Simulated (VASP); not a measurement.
# CdAg (Pm-3m) in VASP: notebook

The runs below take CdAg through single point, relaxation of cell and atoms, with PBEsol, BLYP+D3(BJ), LDA.

Everything below comes from runs of VASP 6.6.1. Logs are shortened: lines on timing, memory, paths and dates and some standing lists are left out, and cuts for length are marked.

### Step 1. The cell of the first run

The structure is cubic, space group Pm-3m (No. 221). The conventional cell has a = 3.308 Å, b = 3.308 Å, c = 3.308 Å, α = 90.00°, β = 90.00°, γ = 90.00°. Cd (site symmetry m-3m) has 8 Ag at 2.86 Å and 6 Cd at 3.31 Å within 3.8 Å. Ag (site symmetry m-3m) has 8 Cd at 2.86 Å and 6 Ag at 3.31 Å within 3.8 Å.

### Step 2. Single point, PBEsol

INCAR reads:

```
SYSTEM = CdAg
  ALGO = Normal
  EDIFF = 1E-6
  ENCUT = 500
  GGA = PS
  GGA_COMPAT = .FALSE.
  ISIF = 2
  ISMEAR = 1
  LASPH = .TRUE.
  LCHARG = .TRUE.
  LELF = .TRUE.
  LREAL = .FALSE.
  LVHAR = .TRUE.
  LWAVE = .FALSE.
  NBANDS = 18
  NELM = 120
  PREC = Accurate
  SIGMA = 0.1
```

KPOINTS reads:

```
k-points
0
G
  10 10 10
  0 0 0
```

POSCAR reads:

```
CdAg
1.0
    3.3077802849      0.0000000000      0.0000000000
    0.0000000000      3.3077802849      0.0000000000
    0.0000000000      0.0000000000      3.3077802849
Cd Ag
1 1
Direct
    0.5000000000      0.5000000000      0.5000000000
    0.0000000000      0.0000000000      0.0000000000
```

Potentials or basis: VASP PAW PBE potentials, release 64 (Cd, Ag).

Command:

```console
$ cat potpaw_PBE.64/Cd/POTCAR potpaw_PBE.64/Ag/POTCAR > POTCAR
$ mpirun -np 1 vasp_std > vasp.out
```

OUTCAR:

```text
SYSTEM = CdAg
   EDIFF = 1E-6
   ENCUT = 500
   GGA = PS
   ISIF = 2
   ISMEAR = 1
   LASPH = .TRUE.
   LREAL = .FALSE.
   NELM = 120
   PREC = Accurate

 ion  position               nearest neighbor table
   1  0.500  0.500  0.500-   2 2.86   2 2.86   2 2.86   2 2.86   2 2.86   2 2.86   2 2.86   2 2.86

   2  0.000  0.000  0.000-   1 2.86   1 2.86   1 2.86   1 2.86   1 2.86   1 2.86   1 2.86   1 2.86

  LATTYP: Found a simple cubic cell.
 ALAT       =     3.3077802849

  Lattice vectors:

 A1 = (   3.3077802849,   0.0000000000,   0.0000000000)
 A2 = (   0.0000000000,   3.3077802849,   0.0000000000)
 A3 = (   0.0000000000,   0.0000000000,   3.3077802849)

Analysis of symmetry for initial positions (statically):
=====================================================================
 Subroutine PRICEL returns:
 Original cell was already a primitive cell.

 Routine SETGRP: Setting up the symmetry group for a
 simple cubic supercell.

 Subroutine GETGRP returns: Found 48 space group operations
 (whereof 48 operations were pure point group operations)
 out of a pool of 48 trial point group operations.

The static configuration has the point symmetry O_h .

Analysis of symmetry for dynamics (positions and initial velocities):
=====================================================================
 Subroutine PRICEL returns:
 Original cell was already a primitive cell.

 Routine SETGRP: Setting up the symmetry group for a
 simple cubic supercell.

 Subroutine GETGRP returns: Found 48 space group operations
 (whereof 48 operations were pure point group operations)
 out of a pool of 48 trial point group operations.

The dynamic configuration has the point symmetry O_h .

 Subroutine INISYM returns: Found 48 space group operations
 (whereof 48 operations are pure point group operations),
 and found     1 'primitive' translations

----------------------------------------------------------------------------------------

                                     Primitive cell

  volume of cell :      36.1918

  direct lattice vectors                    reciprocal lattice vectors
     3.307780285  0.000000000  0.000000000     0.302317540  0.000000000  0.000000000
     0.000000000  3.307780285  0.000000000     0.000000000  0.302317540  0.000000000
     0.000000000  0.000000000  3.307780285     0.000000000  0.000000000  0.302317540

  length of vectors
     3.307780285  3.307780285  3.307780285     0.302317540  0.302317540  0.302317540

  position of ions in fractional coordinates (direct lattice)
     0.500000000  0.500000000  0.500000000
     0.000000000  0.000000000  0.000000000

  ion indices of the primitive-cell ions
   primitive index   ion index
                 1           1
                 2           2

----------------------------------------------------------------------------------------

 KPOINTS: k-points

Automatic generation of k-mesh.
 Grid dimensions read from file:
 generate k-points for:   10   10   10

 Generating k-lattice:

  Cartesian coordinates                     Fractional coordinates (reciprocal lattice)
     0.030231754  0.000000000  0.000000000     0.100000000  0.000000000  0.000000000
     0.000000000  0.030231754  0.000000000     0.000000000  0.100000000  0.000000000
     0.000000000  0.000000000  0.030231754     0.000000000  0.000000000  0.100000000

  Length of vectors
     0.030231754  0.030231754  0.030231754

  Shift w.r.t. Gamma in fractional coordinates (k-lattice)
     0.000000000  0.000000000  0.000000000

 Subroutine IBZKPT returns following result:
 ===========================================

 Found     56 irreducible k-points:

 Following reciprocal coordinates:
            Coordinates               Weight
  0.000000  0.000000  0.000000      1.000000
  0.100000  0.000000  0.000000      6.000000
  0.200000  0.000000  0.000000      6.000000
  0.300000  0.000000  0.000000      6.000000
  0.400000  0.000000  0.000000      6.000000
  0.500000  0.000000  0.000000      3.000000
[... 16 lines left out ...]
  0.200000  0.100000  0.100000     24.000000
  0.300000  0.100000  0.100000     24.000000
 [... further k-points ...]
   k-points           NKPTS =     56   k-points in BZ     NKDIM =     56   number of bands    NBANDS=     18
   number of dos      NEDOS =    301   number of ions     NIONS =      2
   total plane-waves  NPLWV =  13824
   dimension x,y,z NGX =    24 NGY =   24 NGZ =   24
   dimension x,y,z NGXF=    48 NGYF=   48 NGZF=   48
   ions per type =               1   1
   NGX,Y,Z   is equivalent  to a cutoff of  12.06, 12.06, 12.06 a.u.
   NGXF,Y,Z  is equivalent  to a cutoff of  24.12, 24.12, 24.12 a.u.
 SYSTEM =  CdAg
   PREC   = accura    normal or accurate (medium, high low for compatibility)
   ISTART =      0    job   : 0-new  1-cont  2-samecut
   ICHARG =      2    charge: 1-file 2-atom 10-const
   ISPIN  =      1    spin polarized calculation?
   LNONCOLLINEAR =      F non collinear calculations
[... 86 lines left out ...]
      2      -3.3997      2.00000
      3      -2.8798      2.00000
      4      -2.8798      2.00000
      5      -2.7872      2.00000
      6      -2.4760      2.00000
[... 10 lines left out ...]
     17      20.5122      0.00000
     18      21.1327      0.00000

 k-point     4 :       0.3000    0.0000    0.0000
  band No.  band energies     occupation
      1      -3.4243      2.00000
      2      -3.2425      2.00000
      3      -2.9207      2.00000
      4      -2.9207      2.00000
      5      -2.7446      2.00000
      6      -1.7090      2.00000
[... 10 lines left out ...]
     17      20.0830      0.00000
     18      20.4554      0.00000

 k-point     5 :       0.4000    0.0000    0.0000
  band No.  band energies     occupation
      1      -3.3583      2.00000
      2      -3.1162      2.00000
      3      -2.9534      2.00000
      4      -2.9534      2.00000
      5      -2.7093      2.00000
      6      -0.7906      2.00000
[... 10 lines left out ...]
     17      18.4817      0.00000
     18      18.4817      0.00000

 k-point     6 :       0.5000    0.0000    0.0000
  band No.  band energies     occupation
      1      -3.3324      2.00000
      2      -3.0679      2.00000
      3      -2.9658      2.00000
      4      -2.9658      2.00000
      5      -2.6956      2.00000
      6      -0.2558      2.00000
[... 10 lines left out ...]
     17      17.3846      0.00000
     18      17.4423      0.00000

 k-point     7 :       0.1000    0.1000    0.0000
  band No.  band energies     occupation
      1      -3.5280      2.00000
      2      -3.4899      2.00000
      3      -2.9276      2.00000
      4      -2.8646      2.00000
      5      -2.8088      2.00000
      6      -2.7336      2.00000
[... 10 lines left out ...]
     17      17.9440      0.00000
     18      21.4654      0.00000

 k-point     8 :       0.2000    0.1000    0.0000
  band No.  band energies     occupation
      1      -3.4672      2.00000
      2      -3.3582      2.00000
      3      -2.9539      2.00000
      4      -2.9010      2.00000
      5      -2.7885      2.00000
      6      -2.2777      2.00000
[... 10 lines left out ...]
     17      19.8077      0.00000
     18      20.6136      0.00000
[... 229 lines left out ...]
     17      18.1828      0.00000
     18      18.9239      0.00000

 k-point    20 :       0.5000    0.4000    0.0000
  band No.  band energies     occupation
      1      -3.6016      2.00000
      2      -3.3290      2.00000
      3      -3.1507      2.00000
      4      -3.1297      2.00000
      5      -2.4833      2.00000
      6      -0.1401      2.00000
[... 10 lines left out ...]
     17      17.8808      0.00000
     18      18.6544      0.00000

 k-point    21 :       0.5000    0.5000    0.0000
  band No.  band energies     occupation
      1      -3.6533      2.00000
      2      -3.3384      2.00000
      3      -3.1696      2.00000
      4      -3.1696      2.00000
      5      -2.4169      2.00000
      6      -0.1574      2.00000
[... 10 lines left out ...]
     17      17.7976      0.00000
     18      18.9980      0.00000

 k-point    22 :       0.1000    0.1000    0.1000
  band No.  band energies     occupation
      1      -3.4707      2.00000
      2      -3.4707      2.00000
      3      -2.8951      2.00000
      4      -2.8791      2.00000
      5      -2.8791      2.00000
      6      -2.5588      2.00000
[... 10 lines left out ...]
     17      17.9988      0.00000
     18      21.3682      0.00000

 k-point    23 :       0.2000    0.1000    0.1000
  band No.  band energies     occupation
      1      -3.4193      2.00000
      2      -3.3305      2.00000
      3      -2.9688      2.00000
      4      -2.9169      2.00000
      5      -2.8375      2.00000
      6      -2.1074      2.00000
[... 10 lines left out ...]
     17      19.7686      0.00000
     18      20.0662      0.00000

 k-point    24 :       0.3000    0.1000    0.1000
  band No.  band energies     occupation
      1      -3.3531      2.00000
      2      -3.1702      2.00000
      3      -3.0388      2.00000
      4      -2.9639      2.00000
      5      -2.8099      2.00000
      6      -1.3790      2.00000
[... 10 lines left out ...]
     17      18.3779      0.00000
     18      18.7962      0.00000

 [... further k-points ...]
[... 5 lines left out ...]
  --------------------------------------------------------------------------------------
  -------------------------------------------------------------------------------------
  Total        0.0922268      0.0922268      0.0922268     -0.0000000     -0.0000000      0.0000000
  in kB        4.0827980      4.0827980      4.0827980     -0.0000000     -0.0000000      0.0000000
  external PRESSURE =       4.0827980 kB  Pullay stress =       0.0000000 kB

 VOLUME and BASIS-vectors are now :
 -----------------------------------------------------------------------------
  energy-cutoff  :      500.00
  volume of cell :       36.19
      direct lattice vectors                 reciprocal lattice vectors
     3.307780285  0.000000000  0.000000000     0.302317540  0.000000000  0.000000000
     0.000000000  3.307780285  0.000000000     0.000000000  0.302317540  0.000000000
     0.000000000  0.000000000  3.307780285     0.000000000  0.000000000  0.302317540

 POSITION                                       TOTAL-FORCE (eV/Angst)
 -----------------------------------------------------------------------------------
      1.65389      1.65389      1.65389         0.000000      0.000000      0.000000
      0.00000      0.00000      0.00000         0.000000      0.000000      0.000000
 -----------------------------------------------------------------------------------
    total drift:                                0.000000      0.000000     -0.000000

  FREE ENERGIE OF THE ION-ELECTRON SYSTEM (eV)
  ---------------------------------------------------
  free  energy   TOTEN  =        -4.6478348586 eV

  energy  without entropy=       -4.6478262205  energy(sigma->0) =       -4.64783198
```

Wall time 17 s (1 thread of Intel Xeon 8481C, shared host); peak memory 0.16 GiB.

What came out:

- Free energy: -4.6478 eV
- Pressure: 0.4 GPa
- Band gap on the k mesh: zero (an odd number of electrons rules out a gap without spin polarisation)

Caveat: the PAW data sets were made with another functional, which shifts forces and pressure a little.

### Step 3. Relaxation of cell and atoms, BLYP+D3(BJ)

This run uses another cell than the first one, of 18.46 Å³/atom.

INCAR reads:

```
AGGAC = 1.0
AGGAX = 1.0
ALDAC = 0.0
ALDAX = 1.0
ALGO = Normal
EDIFF = 1E-7
EDIFFG = -0.05
ENCUT = 500
GGA = B5
GGA_COMPAT = False
IBRION = 2
ISIF = 3
ISMEAR = 1
IVDW = 12
LASPH = True
LCHARG = False
LREAL = False
LWAVE = False
NELM = 120
NELMIN = 4
NSW = 80
PREC = Accurate
SIGMA = 0.1
VDW_A1 = 0.4298
VDW_A2 = 4.2359
VDW_S6 = 1.0
VDW_S8 = 2.6996
```

KPOINTS reads:

```
k-points
0
Gamma
  10 10 10
```

POSCAR reads:

```
CdAg
1.0
    3.3300000000      0.0000000000      0.0000000000
    0.0000000000      3.3300000000      0.0000000000
    0.0000000000      0.0000000000      3.3300000000
Cd Ag
1 1
Direct
    0.5000000000      0.5000000000      0.5000000000
    0.0000000000      0.0000000000      0.0000000000
```

Potentials or basis: VASP PAW PBE potentials, release 64 (Cd, Ag).

Command:

```console
$ cat potpaw_PBE.64/Cd/POTCAR potpaw_PBE.64/Ag/POTCAR > POTCAR
$ mpirun -np 1 vasp_std > vasp.out
```

Wall time 59 s (1 thread of Intel Xeon 8481C, shared host); peak memory 0.17 GiB.

It converged, with:

| Property | Result |
| --- | --- |
| Free energy | -4.5018 eV |
| Relaxed volume | 18.63 Å³/atom |
| Relaxed cell | a = 3.340 Å, b = 3.340 Å, c = 3.340 Å, α = 90.00°, β = 90.00°, γ = 90.00° |
| Space group after relaxing (to 0.1 Å) | Pm-3m (No. 221) |
| Energy gained by relaxing | 0.1 meV/atom |
| Ionic steps | 2 |
| Pressure after relaxing | -0.2 GPa |
| Band gap on the k mesh | zero (an odd number of electrons rules out a gap without spin polarisation) |
| Dispersion energy per atom | -1.203 eV |

Step by step:
| step | energy change (eV) | largest force (eV/Å) | pressure (GPa) | volume (Å³) |
| --- | --- | --- | --- | --- |
| 1 | 0.0000 | 0.0000 | 0.53 | 36.93 |
| 2 | -0.0003 | 0.0000 | -0.24 | 37.25 |

Final structure:
```xyz
2
Lattice="3.3398 0.0000 0.0000 0.0000 3.3398 0.0000 0.0000 0.0000 3.3398" Properties=species:S:1:pos:R:3 pbc="T T T"
Cd    1.6699    1.6699    1.6699
Ag    0.0000    0.0000    0.0000
```

Levels at points of the mesh, in eV from the Fermi level:
| k point | band 10 | band 11 | band 12 | band 13 | band 14 | band 15 |
| --- | --- | --- | --- | --- | --- | --- |
| (0.00, 0.00, 0.00) | -4.49 | -4.49 | 4.96 | 4.96 | 4.96 | 9.16 |
| (0.50, 0.00, 0.00) | -4.75 | -4.65 | -2.98 | 10.15 | 10.15 | 10.61 |
| (0.50, 0.50, 0.00) | -4.25 | -1.35 | -1.35 | 1.18 | 1.71 | 10.99 |
| (0.50, 0.50, 0.50) | -4.23 | 2.05 | 4.14 | 4.21 | 4.21 | 4.21 |

Caveat: the dispersion term is far too large for a dense solid, which distorts pressure and volume; the PAW data sets were made with another functional, which shifts forces and pressure a little. Zero-point motion and thermal expansion aren't in these numbers.

### Step 4. Single point, BLYP+D3(BJ)

This run uses another cell than the first one, of 18.44 Å³/atom.

INCAR reads:

```
AGGAC = 1.0 ; AGGAX = 1.0
ALDAC = 0.0 ; ALDAX = 1.0
ALGO = Normal ; EDIFF = 1E-6
ENCUT = 500 ; GGA = B5
GGA_COMPAT = False ; ISIF = 2
ISMEAR = 1 ; IVDW = 12
LASPH = True ; LCHARG = False
LREAL = False ; LWAVE = False
NBANDS = 18 ; NELM = 120
PREC = Accurate ; SIGMA = 0.1
VDW_A1 = 0.4298 ; VDW_A2 = 4.2359
VDW_S6 = 1.0 ; VDW_S8 = 2.6996
```

KPOINTS is that of step 3.

POSCAR reads:

```
CdAg
1.0
    3.3284878358      0.0000000000      0.0000000000
    0.0000000000      3.3284878358      0.0000000000
    0.0000000000      0.0000000000      3.3284878358
Cd Ag
1 1
Direct
    0.5000000000      0.5000000000      0.5000000000
    0.0000000000      0.0000000000      0.0000000000
```

Command:

```console
$ cat potpaw_PBE.64/Cd/POTCAR potpaw_PBE.64/Ag/POTCAR > POTCAR
$ mpirun -np 1 vasp_std > vasp.out
```

Run time: 28 s. Hardware: 1 thread of Intel Xeon 8481C, shared host; peak memory 0.17 GiB.

The run converged. Its results:

```
Free energy                : -4.5013 eV
Pressure                   : 0.6 GPa
Band gap on the k mesh     : zero (an odd number of electrons rules out a gap without spin polarisation)
Dispersion energy per atom : -1.216 eV
```

Levels at points of the mesh, in eV from the Fermi level:
```csv
k point,band 10,band 11,band 12,band 13,band 14,band 15
"(0.00, 0.00, 0.00)",-4.51,-4.51,4.98,4.98,4.98,9.29
"(0.50, 0.00, 0.00)",-4.78,-4.68,-3.00,10.23,10.23,10.68
"(0.50, 0.50, 0.00)",-4.27,-1.39,-1.39,1.23,1.75,11.07
"(0.50, 0.50, 0.50)",-4.25,2.10,4.19,4.23,4.23,4.23
```

Caveat: the dispersion term is far too large for a dense solid, which distorts pressure and volume; the PAW data sets were made with another functional, which shifts forces and pressure a little.

### Step 5. Single point, LDA

This run uses another cell than the first one, of 17.37 Å³/atom.

INCAR reads:

```
SYSTEM = CdAg
PREC = Accurate ; ENCUT = 500
EDIFF = 1E-6 ; ISMEAR = 1
SIGMA = 0.1 ; LREAL = .FALSE.
LASPH = .TRUE. ; NELM = 120
ALGO = Normal ; ISIF = 2
LWAVE = .FALSE. ; LCHARG = .TRUE.
LELF = .TRUE. ; LVHAR = .TRUE.
NBANDS = 18 ; GGA_COMPAT = .FALSE.
```

KPOINTS reads:

```
regular mesh
0
G
  10 10 10
  0 0 0
```

POSCAR reads:

```
CdAg
1.0
    3.2628535588      0.0000000000      0.0000000000
    0.0000000000      3.2628535588      0.0000000000
    0.0000000000      0.0000000000      3.2628535588
Cd Ag
1 1
Direct
    0.5000000000      0.5000000000      0.5000000000
    0.0000000000      0.0000000000      0.0000000000
```

Potentials or basis: VASP PAW LDA potentials, release 64 (Cd, Ag).

Command:

```console
$ cat potpaw_LDA.64/Cd/POTCAR potpaw_LDA.64/Ag/POTCAR > POTCAR
$ mpirun -np 1 vasp_std > vasp.out
```

Wall time 9.2 s (1 thread of Intel Xeon 8481C, shared host); peak memory 0.15 GiB.

It converged, with:

```
Free energy            : -5.4491 eV
Pressure               : 0.8 GPa
Band gap on the k mesh : zero (an odd number of electrons rules out a gap without spin polarisation)
```

Levels at points of the mesh, in eV from the Fermi level:
| k point | band 8 | band 9 | band 10 | band 11 | band 12 | band 13 | band 14 | band 15 | band 16 | band 17 |
| --- | --- | --- | --- | --- | --- | --- | --- | --- | --- | --- |
| (0.00, 0.00, 0.00) | -5.45 | -4.48 | -4.48 | -4.48 | 5.04 | 5.04 | 5.04 | 10.21 | 11.31 | 11.31 |
| (0.50, 0.00, 0.00) | -5.26 | -5.26 | -4.97 | -4.70 | -3.01 | 10.73 | 10.73 | 11.07 | 11.07 | 11.75 |
| (0.50, 0.50, 0.00) | -4.56 | -4.56 | -4.22 | -1.72 | -1.72 | 1.60 | 2.01 | 11.58 | 12.03 | 12.03 |
| (0.50, 0.50, 0.50) | -6.16 | -4.19 | -4.19 | 2.49 | 4.25 | 4.25 | 4.25 | 4.46 | 4.46 | 4.46 |

### Step 6. The runs side by side

```csv
task,level,potentials or basis,cell,gap on the mesh (eV),pressure (GPa)
single point,PBEsol,"VASP PAW PBE potentials, release 64 (Cd, Ag)","a = 3.308 Å, 2 atoms",none,0.4
relaxation of cell and atoms,BLYP+D3(BJ),"VASP PAW PBE potentials, release 64 (Cd, Ag)","relaxed from a = 3.330 Å, 2 atoms",none,-0.2
single point,BLYP+D3(BJ),"VASP PAW PBE potentials, release 64 (Cd, Ag)","a = 3.328 Å, 2 atoms",none,0.6
single point,LDA,"VASP PAW LDA potentials, release 64 (Cd, Ag)","a = 3.263 Å, 2 atoms",none,0.8
```

Alike in all rows: no spin polarisation; k mesh 10 × 10 × 10; cutoff (eV) 500; smearing methfessel-paxton 0.1 eV.

Caveats: the PAW data sets were made with another functional, which shifts forces and pressure a little (at least some runs); the dispersion term is far too large for a dense solid, which distorts pressure and volume (at least some runs).

Absolute energies hang on the potentials; compare differences alone.
